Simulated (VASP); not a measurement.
# YFe2 (Fd-3m) in VASP: single point with LDA+U

Aim: the single point of YFe2 with LDA+U.

Program: VASP 6.6.1. These are calculated values, not measurements. Logs are shortened: lines on timing, memory, paths and dates and some standing lists are left out, and cuts for length are marked.

**1. The cell of the first run**

Symmetry: Fd-3m, No. 227, cubic system. The conventional cell has a = 7.169 Å, b = 7.169 Å, c = 7.169 Å, α = 90.00°, β = 90.00°, γ = 90.00°. Y (site symmetry -43m) has 12 Fe at 2.97 Å and 4 Y at 3.10 Å within 3.9 Å. Within 3.3 Å of Fe (site symmetry -3m) lie 6 Fe at 2.53 Å and 6 Y at 2.97 Å.

**2. Single point, LDA+U, collinear spin, ferromagnetic start**

INCAR reads:

```
SYSTEM = YFe2
  ALGO = Normal
  EDIFF = 1E-6
  ENCUT = 520
  GGA = CA
  ISIF = 2
  ISMEAR = 0
  ISPIN = 2
  LASPH = .True.
  LCHARG = .True.
  LDAU = .True.
  LDAUJ = 0 0
  LDAUL = -1 2
  LDAUPRINT = 1
  LDAUTYPE = 2
  LDAUU = 0 2.6
  LELF = .True.
  LMAXMIX = 4
  LORBIT = 11
  LREAL = .False.
  LVHAR = .True.
  LWAVE = .False.
  MAGMOM = 0 0 4 4 4 4
  NBANDS = 40
  NELM = 150
  PREC = Accurate
  SIGMA = 0.1
```

KPOINTS reads:

```
k-points
0
Gamma
  8 8 8
  0 0 0
```

POSCAR reads:

```
YFe2
1.0
    0.0000000000      3.5844292024      3.5844292024
    3.5844292024      0.0000000000      3.5844292024
    3.5844292024      3.5844292024      0.0000000000
Y Fe
2 4
Direct
    0.2500000000      0.2500000000      0.2500000000
    0.0000000000      0.0000000000      0.0000000000
    0.6250000000      0.6250000000      0.6250000000
    0.1250000000      0.6250000000      0.6250000000
    0.6250000000      0.1250000000      0.6250000000
    0.6250000000      0.6250000000      0.1250000000
```

Potentials or basis: VASP PAW LDA potentials, release 64 (Y_sv, Fe).

Launch:

```console
cat potpaw_LDA.64/Y_sv/POTCAR potpaw_LDA.64/Fe/POTCAR > POTCAR
mpirun -np 1 vasp_std > vasp.out
```

OUTCAR:

```text
SYSTEM = YFe2
   EDIFF = 1E-6
   ENCUT = 520
   GGA = CA
   ISIF = 2
   ISMEAR = 0
   ISPIN = 2
   LASPH = .True.
   LORBIT = 11
   LREAL = .False.
   NELM = 150
   PREC = Accurate

 ion  position               nearest neighbor table
   1  0.250  0.250  0.250-   4 2.97   5 2.97   6 2.97   3 2.97   4 2.97   5 2.97   3 2.97   4 2.97
                             6 2.97   3 2.97   5 2.97   6 2.97   2 3.10   2 3.10   2 3.10   2 3.10
   2  0.000  0.000  0.000-   4 2.97   5 2.97   6 2.97   3 2.97   4 2.97   6 2.97   3 2.97   3 2.97
                             5 2.97   4 2.97   5 2.97   6 2.97   1 3.10   1 3.10   1 3.10   1 3.10
   3  0.625  0.625  0.625-   4 2.53   5 2.53   6 2.53   6 2.53   5 2.53   4 2.53   2 2.97   1 2.97
                             2 2.97   1 2.97   2 2.97   1 2.97
   4  0.125  0.625  0.625-   3 2.53   6 2.53   5 2.53   3 2.53   5 2.53   6 2.53   2 2.97   1 2.97
                             1 2.97   1 2.97   2 2.97   2 2.97
   5  0.625  0.125  0.625-   3 2.53   6 2.53   3 2.53   4 2.53   6 2.53   4 2.53   2 2.97   1 2.97
                             1 2.97   2 2.97   2 2.97   1 2.97
   6  0.625  0.625  0.125-   3 2.53   3 2.53   4 2.53   5 2.53   5 2.53   4 2.53   1 2.97   2 2.97
                             2 2.97   1 2.97   2 2.97   1 2.97

  LATTYP: Found a face centered cubic cell.
 ALAT       =     7.1688584048

  Lattice vectors:

 A1 = (   0.0000000000,   3.5844292024,   3.5844292024)
 A2 = (   3.5844292024,   0.0000000000,   3.5844292024)
 A3 = (   3.5844292024,   3.5844292024,   0.0000000000)

Analysis of symmetry for initial positions (statically):
=====================================================================
 Subroutine PRICEL returns:
 Original cell was already a primitive cell.

 Routine SETGRP: Setting up the symmetry group for a
 face centered cubic supercell.

 Subroutine GETGRP returns: Found 48 space group operations
 (whereof 24 operations were pure point group operations)
 out of a pool of 48 trial point group operations.

The static configuration has the point symmetry T_d .
 The point group associated with its full space group is O_h .

Analysis of symmetry for dynamics (positions and initial velocities):
=====================================================================
 Subroutine PRICEL returns:
 Original cell was already a primitive cell.

 Routine SETGRP: Setting up the symmetry group for a
 face centered cubic supercell.

 Subroutine GETGRP returns: Found 48 space group operations
 (whereof 24 operations were pure point group operations)
[... 301 lines left out ...]
  o =  0.8942  v =  0.0000 -0.2763 -0.0000  0.2763  0.9205  0.0000  0.0000  0.0000  0.0000  0.0000      0.0000  0.0000  0.0000  0.0000  0.0000  0.0000  0.0000  0.0000  0.0000  0.0000

 number of electron      53.9999995 magnetization       8.0244850

 Free energy of the ion-electron system (eV)
  ---------------------------------------------------
  ext. energy  EPLUGINS =         0.00000000
  ---------------------------------------------------
  free energy    TOTEN  =       -41.79007309 eV

  energy without entropy =      -41.76461995  energy(sigma->0) =      -41.77734652

 E-fermi :   5.0772     XC(G=0): -12.2483

 val. band max:        5.0673098648   @ k =   0.5000   0.5000   0.0000
 cond. band min:       5.0956806525   @ k =   0.2500   0.1250   0.0000
 fundamental gap:      0.0283707877
 Fermi energy:         5.0772297210

 spin component 1

 k-point     1 :       0.0000    0.0000    0.0000
  band No.  band energies     occupation
      1     -36.2966      1.00000
      2     -36.0492      1.00000
      3     -16.7150      1.00000
      4     -16.7150      1.00000
      5     -16.7150      1.00000
      6     -16.1581      1.00000
[... 2009 lines left out ...]
     38       8.8033      0.00000
     39       9.9721      0.00000

 [... further k-points ...]

 [bands above 39 left out]

------------------------ aborting loop because EDIFF is reached ----------------------------------------

  FORCE on cell =-STRESS in cart. coord.  units (eV):
  Direction    XX          YY          ZZ          XY          YZ          ZX
  --------------------------------------------------------------------------------------
  -------------------------------------------------------------------------------------
  Total       -0.6384501     -0.6384501     -0.6384501      0.0000000      0.0000000      0.0000000
  in kB      -11.1057405    -11.1057405    -11.1057405      0.0000000      0.0000000      0.0000000
  external PRESSURE =     -11.1057405 kB  Pullay stress =       0.0000000 kB

 VOLUME and BASIS-vectors are now :
 -----------------------------------------------------------------------------
  energy-cutoff  :      520.00
  volume of cell :       92.11
      direct lattice vectors                 reciprocal lattice vectors
     0.000000000  3.584429202  3.584429202    -0.139492224  0.139492224  0.139492224
     3.584429202  0.000000000  3.584429202     0.139492224 -0.139492224  0.139492224
     3.584429202  3.584429202  0.000000000     0.139492224  0.139492224 -0.139492224

 POSITION                                       TOTAL-FORCE (eV/Angst)
 -----------------------------------------------------------------------------------
      1.79221      1.79221      1.79221        -0.000000     -0.000000     -0.000000
      0.00000      0.00000      0.00000         0.000000      0.000000      0.000000
      4.48054      4.48054      4.48054         0.000000     -0.000000     -0.000000
      4.48054      2.68832      2.68832         0.000000     -0.000000     -0.000000
      2.68832      4.48054      2.68832         0.000000     -0.000000     -0.000000
      2.68832      2.68832      4.48054         0.000000     -0.000000     -0.000000
 -----------------------------------------------------------------------------------
    total drift:                                0.000000      0.000000      0.000000

  FREE ENERGIE OF THE ION-ELECTRON SYSTEM (eV)
  ---------------------------------------------------
  free  energy   TOTEN  =       -41.7900730867 eV

  energy  without entropy=      -41.7646199516  energy(sigma->0) =      -41.77734652

 total charge

# of ion       s       p       d       f       tot
--------------------------------------------------
    1        2.300   6.443   1.262   0.048  10.053
    2        2.300   6.443   1.262   0.048  10.053
    3        0.514   0.450   6.279   0.000   7.243
    4        0.514   0.450   6.279   0.000   7.243
    5        0.514   0.450   6.279   0.000   7.243
    6        0.514   0.450   6.279   0.000   7.243
--------------------------------------------------
tot          6.654  14.687  27.642   0.095  49.078

 magnetization (x)

# of ion       s       p       d       f       tot
--------------------------------------------------
    1       -0.036  -0.146  -0.450  -0.005  -0.639
    2       -0.036  -0.146  -0.450  -0.005  -0.639
    3       -0.010  -0.053   2.470   0.000   2.407
    4       -0.010  -0.053   2.470   0.000   2.407
    5       -0.010  -0.053   2.470   0.000   2.407
    6       -0.010  -0.053   2.470   0.000   2.407
--------------------------------------------------
tot         -0.113  -0.504   8.978  -0.011   8.350
```

stdout:

```text
POSCAR found type information on POSCAR Y Fe
 POSCAR found :  2 types and       6 ions
 scaLAPACK will be used
 LDA part: xc-table for (Slater(with rela. corr.)+CA(PZ))
 , standard interpolation
 POSCAR, INCAR and KPOINTS ok, starting setup
 FFT: planning ... GRIDC
 FFT: planning ... GRID_SOFT
 FFT: planning ... GRID
 WAVECAR not read
 entering main loop
```

Run time: 6 min. Hardware: 1 thread of Intel Xeon Platinum 8175M at 2.50GHz (Skylake/Cascade Lake), shared host; peak memory 0.32 GiB.

Results:

```
Free energy                                           : -41.7901 eV
Pressure                                              : -1.1 GPa
Band gap on the k mesh                                : zero (filled and empty bands overlap)
Net moment                                            : 8.02 μB per cell
Site moments                                          : Y -0.64; Fe +2.41 μB
Valence electrons inside the program's atomic spheres : Y 10.05; Fe 7.24
```

Levels at points of the mesh, in eV from the Fermi level:
Spin up:
| k point | band 28 | band 29 | band 30 | band 31 | band 32 | band 33 | band 34 | band 35 |
| --- | --- | --- | --- | --- | --- | --- | --- | --- |
| (0.00, 0.00, 0.00) | -0.77 | -0.77 | -0.64 | -0.64 | 0.31 | 0.31 | 0.31 | 1.08 |
| (0.50, 0.00, 0.00) | -1.88 | -1.88 | -0.77 | 0.96 | 0.96 | 0.99 | 1.02 | 1.02 |
| (0.50, 0.50, 0.00) | -1.98 | -1.94 | -1.94 | -0.10 | -0.10 | 1.43 | 1.43 | 2.29 |
Spin down:
| k point | band 21 | band 22 | band 23 | band 24 | band 25 | band 26 |
| --- | --- | --- | --- | --- | --- | --- |
| (0.00, 0.00, 0.00) | 0.22 | 0.22 | 0.22 | 1.13 | 1.13 | 1.13 |
| (0.50, 0.00, 0.00) | -0.60 | -0.48 | 0.15 | 0.15 | 1.33 | 1.33 |
| (0.50, 0.50, 0.00) | -0.51 | -0.51 | -0.32 | -0.32 | -0.01 | -0.01 |

Eigenvalues of the final occupation matrices:
| site | spin | trace | eigenvalues |
| --- | --- | --- | --- |
| site 3 d | 1 | 4.39 | 0.86 0.86 0.89 0.89 0.89 |
| site 3 d | 2 | 1.92 | 0.32 0.32 0.34 0.47 0.47 |
| site 4 d | 1 | 4.39 | 0.86 0.86 0.89 0.89 0.89 |
| site 4 d | 2 | 1.92 | 0.32 0.32 0.34 0.47 0.47 |
| site 5 d | 1 | 4.39 | 0.86 0.86 0.89 0.89 0.89 |
| site 5 d | 2 | 1.92 | 0.32 0.32 0.34 0.47 0.47 |
| site 6 d | 1 | 4.39 | 0.86 0.86 0.89 0.89 0.89 |
| site 6 d | 2 | 1.92 | 0.32 0.32 0.34 0.47 0.47 |

Caveat: the U is typed as a test and isn't derived for this compound.

The gap in the log of VASP goes by the Fermi energy; the results here count the filled bands.